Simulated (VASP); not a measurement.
# KMgH3 in VASP: further runs, part 2 of 2

VASP 6.6.1. The steps go on from the part before.

### Step 3. Single point, r2SCAN (strain -0.025 along x and y, -0.025 along z)

POSCAR

```
KMgH3
1.0
    3.9243750000      0.0000000000      0.0000000000
    0.0000000000      3.9243750000      0.0000000000
    0.0000000000      0.0000000000      3.9243750000
K Mg H
1 1 3
Direct
    0.0000000000      0.0000000000      0.0000000000
    0.5000000000      0.5000000000      0.5000000000
    0.0000000000      0.5000000000      0.5000000000
    0.5000000000      0.0000000000      0.5000000000
    0.5000000000      0.5000000000      0.0000000000
```

INCAR.step1

```
SYSTEM = KMgH3
PREC = Accurate
ENCUT = 520
ISMEAR = 0
SIGMA = 0.05
LREAL = .False.
LASPH = .True.
NELM = 100
NBANDS = 15
GGA = PE
ALGO = Normal
EDIFF = 1E-4
LWAVE = .True.
LCHARG = .False.
```

INCAR.step2

```
SYSTEM = KMgH3
PREC = Accurate
ENCUT = 520
EDIFF = 1E-6
ISMEAR = 0
SIGMA = 0.05
LREAL = .False.
LASPH = .True.
NELM = 100
ALGO = Normal
ISIF = 2
LWAVE = .False.
LCHARG = .False.
METAGGA = R2SCAN
LMIXTAU = .True.
NBANDS = 15
ISTART = 1
```

KPOINTS

```
regular mesh
0
Gamma
  6 6 6
  0 0 0
```

Potentials or basis: VASP PAW PBE potentials, release 64 (K_sv, Mg, H).

Command:

```bash
cat potpaw_PBE.64/K_sv/POTCAR potpaw_PBE.64/Mg/POTCAR potpaw_PBE.64/H/POTCAR > POTCAR
cp INCAR.step1 INCAR
mpirun -np 1 vasp_std > vasp.out
cp INCAR.step2 INCAR
mpirun -np 1 vasp_std > vasp.out
```

OUTCAR:

```text
SYSTEM = KMgH3
   PREC = Accurate
   ENCUT = 520
   EDIFF = 1E-6
   ISMEAR = 0
   LREAL = .False.
   LASPH = .True.
   NELM = 100
   ISIF = 2
   METAGGA = R2SCAN
   ISTART = 1

 ion  position               nearest neighbor table
   1  0.000  0.000  0.000-   2 3.40   2 3.40   2 3.40   2 3.40   2 3.40   2 3.40   2 3.40   2 3.40

   2  0.500  0.500  0.500-   3 1.96   4 1.96   5 1.96   5 1.96   4 1.96   3 1.96   1 3.40   1 3.40
                             1 3.40   1 3.40   1 3.40   1 3.40   1 3.40   1 3.40
   3  0.000  0.500  0.500-   2 1.96   2 1.96
   4  0.500  0.000  0.500-   2 1.96   2 1.96
   5  0.500  0.500  0.000-   2 1.96   2 1.96

  LATTYP: Found a simple cubic cell.
 ALAT       =     3.9243750000

  Lattice vectors:

 A1 = (   3.9243750000,   0.0000000000,   0.0000000000)
 A2 = (   0.0000000000,   3.9243750000,   0.0000000000)
 A3 = (   0.0000000000,   0.0000000000,   3.9243750000)

Analysis of symmetry for initial positions (statically):
=====================================================================
[... 191 lines left out ...]
      9       6.5224      0.00000
     10       6.5224      0.00000
     11       8.7745      0.00000
     12       8.7745      0.00000
     13       9.8298      0.00000
     14       9.8298      0.00000
[... 329 lines left out ...]
      2     -13.1416      2.00000
      3     -13.1416      2.00000
      4     -13.1416      2.00000
      5      -2.4592      2.00000
      6      -2.4592      2.00000
      7      -2.4592      2.00000
      8       3.0981      0.00000
      9       6.3289      0.00000
     10       6.3289      0.00000
     11       6.3289      0.00000
     12      11.1422      0.00000
     13      11.1422      0.00000
     14      11.1422      0.00000
     15      11.4968      0.00000

------------------------ aborting loop because EDIFF is reached ----------------------------------------

  FORCE on cell =-STRESS in cart. coord.  units (eV):
  Direction    XX          YY          ZZ          XY          YZ          ZX
  --------------------------------------------------------------------------------------
  -------------------------------------------------------------------------------------
  Total        0.7256274      0.7256274      0.7256274     -0.0000000     -0.0000000     -0.0000000
  in kB       19.2359104     19.2359104     19.2359104     -0.0000000     -0.0000000     -0.0000000
  external PRESSURE =      19.2359104 kB  Pullay stress =       0.0000000 kB

 VOLUME and BASIS-vectors are now :
 -----------------------------------------------------------------------------
  energy-cutoff  :      520.00
  volume of cell :       60.44
      direct lattice vectors                 reciprocal lattice vectors
     3.924375000  0.000000000  0.000000000     0.254817646  0.000000000  0.000000000
     0.000000000  3.924375000  0.000000000     0.000000000  0.254817646  0.000000000
     0.000000000  0.000000000  3.924375000     0.000000000  0.000000000  0.254817646

 POSITION                                       TOTAL-FORCE (eV/Angst)
 -----------------------------------------------------------------------------------
      0.00000      0.00000      0.00000         0.000000      0.000000      0.000000
      1.96219      1.96219      1.96219         0.000000      0.000000      0.000000
      0.00000      1.96219      1.96219         0.000000      0.000000      0.000000
      1.96219      0.00000      1.96219         0.000000      0.000000      0.000000
      1.96219      1.96219      0.00000         0.000000      0.000000      0.000000
 -----------------------------------------------------------------------------------
    total drift:                                0.000000      0.000000     -0.000000

  FREE ENERGIE OF THE ION-ELECTRON SYSTEM (eV)
  ---------------------------------------------------
  free  energy   TOTEN  =       -22.3077557250 eV

  energy  without entropy=      -22.3077557250  energy(sigma->0) =      -22.30775572
```

It took 76 s on 1 thread of Intel Xeon Platinum 8259CL at 2.50GHz (Skylake/Cascade Lake), shared host; peak memory 0.18 GiB.

What came out:

| Property | Result |
| --- | --- |
| Free energy | -22.3078 eV |
| Pressure | 1.9 GPa |
| Band gap on the k mesh | 3.36 eV, indirect (least direct gap 5.56 eV) |

Caveat: the cell differs from its parent crystal (strain -0.025 along x and y, -0.025 along z); the PAW data sets were made with another functional, which shifts forces and pressure a little. A k mesh can miss the band edges.

### Step 4. Single point, r2SCAN (strain +0.025 along x and y, +0.025 along z)

POSCAR: that of step 3 with these lines changed.

```diff
@@ -2,5 +2,5 @@
 1.0
-    3.9243750000      0.0000000000      0.0000000000
-    0.0000000000      3.9243750000      0.0000000000
-    0.0000000000      0.0000000000      3.9243750000
+    4.1256250000      0.0000000000      0.0000000000
+    0.0000000000      4.1256250000      0.0000000000
+    0.0000000000      0.0000000000      4.1256250000
 K Mg H
```

INCAR.step1

```
PREC = Accurate
ENCUT = 520
ISMEAR = 0
SIGMA = 0.05
LREAL = False
LASPH = True
NELM = 60
NBANDS = 15
GGA = PE
ALGO = Normal
EDIFF = 1E-4
LWAVE = True
LCHARG = False
```

INCAR.step2

```
PREC = Accurate
ENCUT = 520
EDIFF = 1E-7
ISMEAR = 0
SIGMA = 0.05
LREAL = False
LASPH = True
NELM = 60
ALGO = Normal
ISIF = 2
LWAVE = False
LCHARG = False
METAGGA = R2SCAN
LMIXTAU = True
NBANDS = 15
ISTART = 1
```

KPOINTS

```
regular mesh
0
Gamma
  6 6 6
```

Command:

```bash
cat potpaw_PBE.64/K_sv/POTCAR potpaw_PBE.64/Mg/POTCAR potpaw_PBE.64/H/POTCAR > POTCAR
cp INCAR.step1 INCAR
mpirun -np 1 vasp_std > vasp.out
cp INCAR.step2 INCAR
mpirun -np 1 vasp_std > vasp.out
```

Wall time 64 s (1 thread of Intel Xeon Platinum 8259CL at 2.50GHz (Skylake/Cascade Lake), shared host); peak memory 0.19 GiB.

It converged, with:

```
Free energy            : -22.2548 eV
Pressure               : -3.3 GPa
Band gap on the k mesh : 2.82 eV, indirect (least direct gap 4.76 eV)
```

Levels at points of the mesh, in eV from the valence-band top:
```
           k point  band 3  band 4  band 5  band 6  band 7  band 8  band 9  band 10  band 11  band 12
(0.00, 0.00, 0.00)  -12.91  -12.91   -5.21   -0.38   -0.38    6.20    6.20     6.20     8.67     8.67
(0.50, 0.00, 0.00)  -12.89  -12.89   -3.68   -2.56    0.00    5.93    5.93     6.52     7.90     9.08
(0.50, 0.50, 0.00)  -13.04  -12.88   -2.68   -1.86   -1.86    4.22    6.48     7.54     7.54     8.34
(0.50, 0.50, 0.50)  -13.01  -13.01   -1.94   -1.94   -1.94    2.82    6.11     6.11     6.11    10.74
```

Caveat: the cell differs from its parent crystal (strain +0.025 along x and y, +0.025 along z); the PAW data sets were made with another functional, which shifts forces and pressure a little. A k mesh can miss the band edges.

### Step 5. Single point, r2SCAN (strain +0.050 along x and y, +0.050 along z)

POSCAR: that of step 4 with these lines changed.

```diff
@@ -2,5 +2,5 @@
 1.0
-    4.1256250000      0.0000000000      0.0000000000
-    0.0000000000      4.1256250000      0.0000000000
-    0.0000000000      0.0000000000      4.1256250000
+    4.2262500000      0.0000000000      0.0000000000
+    0.0000000000      4.2262500000      0.0000000000
+    0.0000000000      0.0000000000      4.2262500000
 K Mg H
```

INCAR.step1

```
PREC = Accurate ; ENCUT = 520
ISMEAR = 0 ; SIGMA = 0.05
LREAL = F ; LASPH = T
NELM = 100 ; NBANDS = 15
GGA = PE ; ALGO = Normal
EDIFF = 1E-4 ; LWAVE = T
LCHARG = F
```

INCAR.step2

```
PREC = Accurate ; ENCUT = 520
EDIFF = 1E-6 ; ISMEAR = 0
SIGMA = 0.05 ; LREAL = F
LASPH = T ; NELM = 100
ALGO = Normal ; ISIF = 2
LWAVE = F ; LCHARG = F
METAGGA = R2SCAN ; LMIXTAU = T
NBANDS = 15 ; ISTART = 1
```

KPOINTS

```
Automatic mesh
0
Gamma
  6 6 6
```

Command:

```bash
cat potpaw_PBE.64/K_sv/POTCAR potpaw_PBE.64/Mg/POTCAR potpaw_PBE.64/H/POTCAR > POTCAR
cp INCAR.step1 INCAR
mpirun -np 1 vasp_std > vasp.out
cp INCAR.step2 INCAR
mpirun -np 1 vasp_std > vasp.out
```

Run time: 61 s. Hardware: 1 thread of Intel Xeon Platinum 8259CL at 2.50GHz (Skylake/Cascade Lake), shared host; peak memory 0.19 GiB.

It converged, with:

```
Free energy            : -22.1226 eV
Pressure               : -4.9 GPa
Band gap on the k mesh : 2.58 eV, indirect (least direct gap 4.41 eV)
```

Levels at points of the mesh, in eV from the valence-band top:
```tsv
k point	band 3	band 4	band 5	band 6	band 7	band 8	band 9	band 10	band 11	band 12
(0.00, 0.00, 0.00)	-13.01	-13.01	-4.97	-0.33	-0.33	5.95	5.95	5.95	8.51	8.51
(0.50, 0.00, 0.00)	-13.00	-13.00	-3.56	-2.42	0.00	5.80	5.80	6.50	7.52	8.55
(0.50, 0.50, 0.00)	-13.11	-12.99	-2.54	-1.80	-1.80	4.17	6.07	7.46	7.46	7.96
(0.50, 0.50, 0.50)	-13.09	-13.09	-1.83	-1.83	-1.83	2.58	5.91	5.91	5.91	10.44
```

Caveat: the cell differs from its parent crystal (strain +0.050 along x and y, +0.050 along z); the PAW data sets were made with another functional, which shifts forces and pressure a little. A k mesh can miss the band edges.

### Step 6. Single point, r2SCAN (strain -0.050 along x and y, -0.025 along z)

POSCAR: that of step 5 with these lines changed.

```diff
@@ -2,5 +2,5 @@
 1.0
-    4.2262500000      0.0000000000      0.0000000000
-    0.0000000000      4.2262500000      0.0000000000
-    0.0000000000      0.0000000000      4.2262500000
+    3.8237500000      0.0000000000      0.0000000000
+    0.0000000000      3.8237500000      0.0000000000
+    0.0000000000      0.0000000000      3.9243750000
 K Mg H
```

INCAR.step1

```
PREC = Accurate
ENCUT = 520
ISMEAR = 0
SIGMA = 0.05
LREAL = False
LASPH = True
NELM = 100
NBANDS = 15
GGA = PE
ALGO = Normal
EDIFF = 1E-4
LWAVE = True
LCHARG = False
```

INCAR.step2

```
PREC = Accurate
ENCUT = 520
EDIFF = 1E-6
ISMEAR = 0
SIGMA = 0.05
LREAL = False
LASPH = True
NELM = 100
ALGO = Normal
ISIF = 2
LWAVE = False
LCHARG = False
METAGGA = R2SCAN
LMIXTAU = True
NBANDS = 15
ISTART = 1
```

KPOINTS is that of step 5.

Potentials or basis: VASP PAW PBE potentials, release 64 (K_sv, Mg, H).

Command:

```bash
cat potpaw_PBE.64/K_sv/POTCAR potpaw_PBE.64/Mg/POTCAR potpaw_PBE.64/H/POTCAR > POTCAR
cp INCAR.step1 INCAR
mpirun -np 1 vasp_std > vasp.out
cp INCAR.step2 INCAR
mpirun -np 1 vasp_std > vasp.out
```

OUTCAR:

```text
PREC = Accurate
   ENCUT = 520
   EDIFF = 1E-6
   ISMEAR = 0
   LREAL = False
   LASPH = True
   NELM = 100
   ISIF = 2
   METAGGA = R2SCAN
   ISTART = 1

 ion  position               nearest neighbor table
   1  0.000  0.000  0.000-   2 3.34   2 3.34   2 3.34   2 3.34   2 3.34   2 3.34   2 3.34   2 3.34

   2  0.500  0.500  0.500-   3 1.91   4 1.91   4 1.91   3 1.91   5 1.96   5 1.96   1 3.34   1 3.34
                             1 3.34   1 3.34   1 3.34   1 3.34   1 3.34   1 3.34
   3  0.000  0.500  0.500-   2 1.91   2 1.91
   4  0.500  0.000  0.500-   2 1.91   2 1.91
   5  0.500  0.500  0.000-   2 1.96   2 1.96

  LATTYP: Found a simple tetragonal cell.
 ALAT       =     3.8237500000
 C/A-ratio  =     1.0263157895

  Lattice vectors:

 A1 = (   3.8237500000,   0.0000000000,   0.0000000000)
 A2 = (   0.0000000000,   3.8237500000,   0.0000000000)
 A3 = (   0.0000000000,   0.0000000000,   3.9243750000)

Analysis of symmetry for initial positions (statically):
=====================================================================
 Subroutine PRICEL returns:
 Original cell was already a primitive cell.

 Routine SETGRP: Setting up the symmetry group for a
[... 187 lines left out ...]
      5      -5.9514      2.00000
      6      -0.6457      2.00000
      7      -0.5242      2.00000
      8       6.6753      0.00000
      9       7.1067      0.00000
     10       7.1067      0.00000
     11       8.9425      0.00000
     12       9.2969      0.00000
     13      10.1098      0.00000
     14      10.1098      0.00000
[... 401 lines left out ...]
      2     -13.0181      2.00000
      3     -12.8944      2.00000
      4     -12.6478      2.00000
      5      -3.4807      2.00000
      6      -2.3621      2.00000
      7      -1.4259      2.00000
      8       4.9146      0.00000
      9       7.2059      0.00000
     10       7.2812      0.00000
     11       8.1896      0.00000
     12       9.2431      0.00000
     13      10.5409      0.00000
     14      10.7185      0.00000
     15      11.7028      0.00000

 [... further k-points ...]
[... 5 lines left out ...]
  --------------------------------------------------------------------------------------
  -------------------------------------------------------------------------------------
  Total        1.8497033      1.8497033      1.1722747      0.0000000     -0.0000000      0.0000000
  in kB       51.6491497     51.6491497     32.7333526      0.0000000     -0.0000000      0.0000000
  external PRESSURE =      45.3438840 kB  Pullay stress =       0.0000000 kB

 VOLUME and BASIS-vectors are now :
 -----------------------------------------------------------------------------
  energy-cutoff  :      520.00
  volume of cell :       57.38
      direct lattice vectors                 reciprocal lattice vectors
     3.823750000  0.000000000  0.000000000     0.261523374  0.000000000  0.000000000
     0.000000000  3.823750000  0.000000000     0.000000000  0.261523374  0.000000000
     0.000000000  0.000000000  3.924375000     0.000000000  0.000000000  0.254817646

 POSITION                                       TOTAL-FORCE (eV/Angst)
 -----------------------------------------------------------------------------------
      0.00000      0.00000      0.00000         0.000000      0.000000      0.000000
      1.91187      1.91187      1.96219         0.000000      0.000000      0.000000
      0.00000      1.91187      1.96219         0.000000      0.000000      0.000000
      1.91187      0.00000      1.96219         0.000000      0.000000      0.000000
      1.91187      1.91187      0.00000         0.000000      0.000000      0.000000
 -----------------------------------------------------------------------------------
    total drift:                               -0.000000     -0.000000     -0.000000

  FREE ENERGIE OF THE ION-ELECTRON SYSTEM (eV)
  ---------------------------------------------------
  free  energy   TOTEN  =       -22.2391485905 eV

  energy  without entropy=      -22.2391485905  energy(sigma->0) =      -22.23914859
```

Wall time 2 min (1 thread of Intel Xeon Platinum 8259CL at 2.50GHz (Skylake/Cascade Lake), shared host); peak memory 0.2 GiB.

Results:

- Free energy: -22.2391 eV
- Pressure: 4.5 GPa
- Band gap on the k mesh: 3.56 eV, indirect (least direct gap 5.81 eV)

Levels at points of the mesh, in eV from the valence-band top:
```
           k point  band 5  band 6  band 7  band 8  band 9  band 10
(0.00, 0.00, 0.00)   -5.91   -0.60   -0.48    6.72    7.15     7.15
(0.50, 0.00, 0.00)   -3.91   -2.97   -0.02    6.02    6.42     6.54
(0.50, 0.50, 0.00)   -2.99   -2.01   -2.01    4.35    7.58     7.58
(0.00, 0.00, 0.50)   -4.08   -2.93    0.00    6.36    6.36     6.54
(0.50, 0.00, 0.50)   -3.14   -2.07   -1.92    4.36    7.73     7.81
(0.50, 0.50, 0.50)   -2.32   -2.32   -2.25    3.56    6.67     6.83
```

Caveat: the cell differs from its parent crystal (strain -0.050 along x and y, -0.025 along z); the PAW data sets were made with another functional, which shifts forces and pressure a little. A k mesh can miss the band edges.

### Step 7. Summary

| cell | gap on the mesh (eV) | pressure (GPa) |
| --- | --- | --- |
| a = 3.824 Å, 5 atoms | 3.68 | 6.0 |
| a = 3.924 Å, 5 atoms | 3.36 | 1.9 |
| a = 4.126 Å, 5 atoms | 2.82 | -3.3 |
| a = 4.226 Å, 5 atoms | 2.58 | -4.9 |
| a = 3.824, b = 3.824, c = 3.924 Å, 5 atoms | 3.56 | 4.5 |

Alike in all rows: task single point; level r2SCAN; potentials or basis VASP PAW PBE potentials, release 64 (K_sv, Mg, H); no spin polarisation; k mesh 6 × 6 × 6; cutoff (eV) 520; smearing gaussian 0.05 eV.

Caveats: the PAW data sets were made with another functional, which shifts forces and pressure a little.

Total energies depend on the potentials used, so only differences within one code and one set of settings carry meaning.
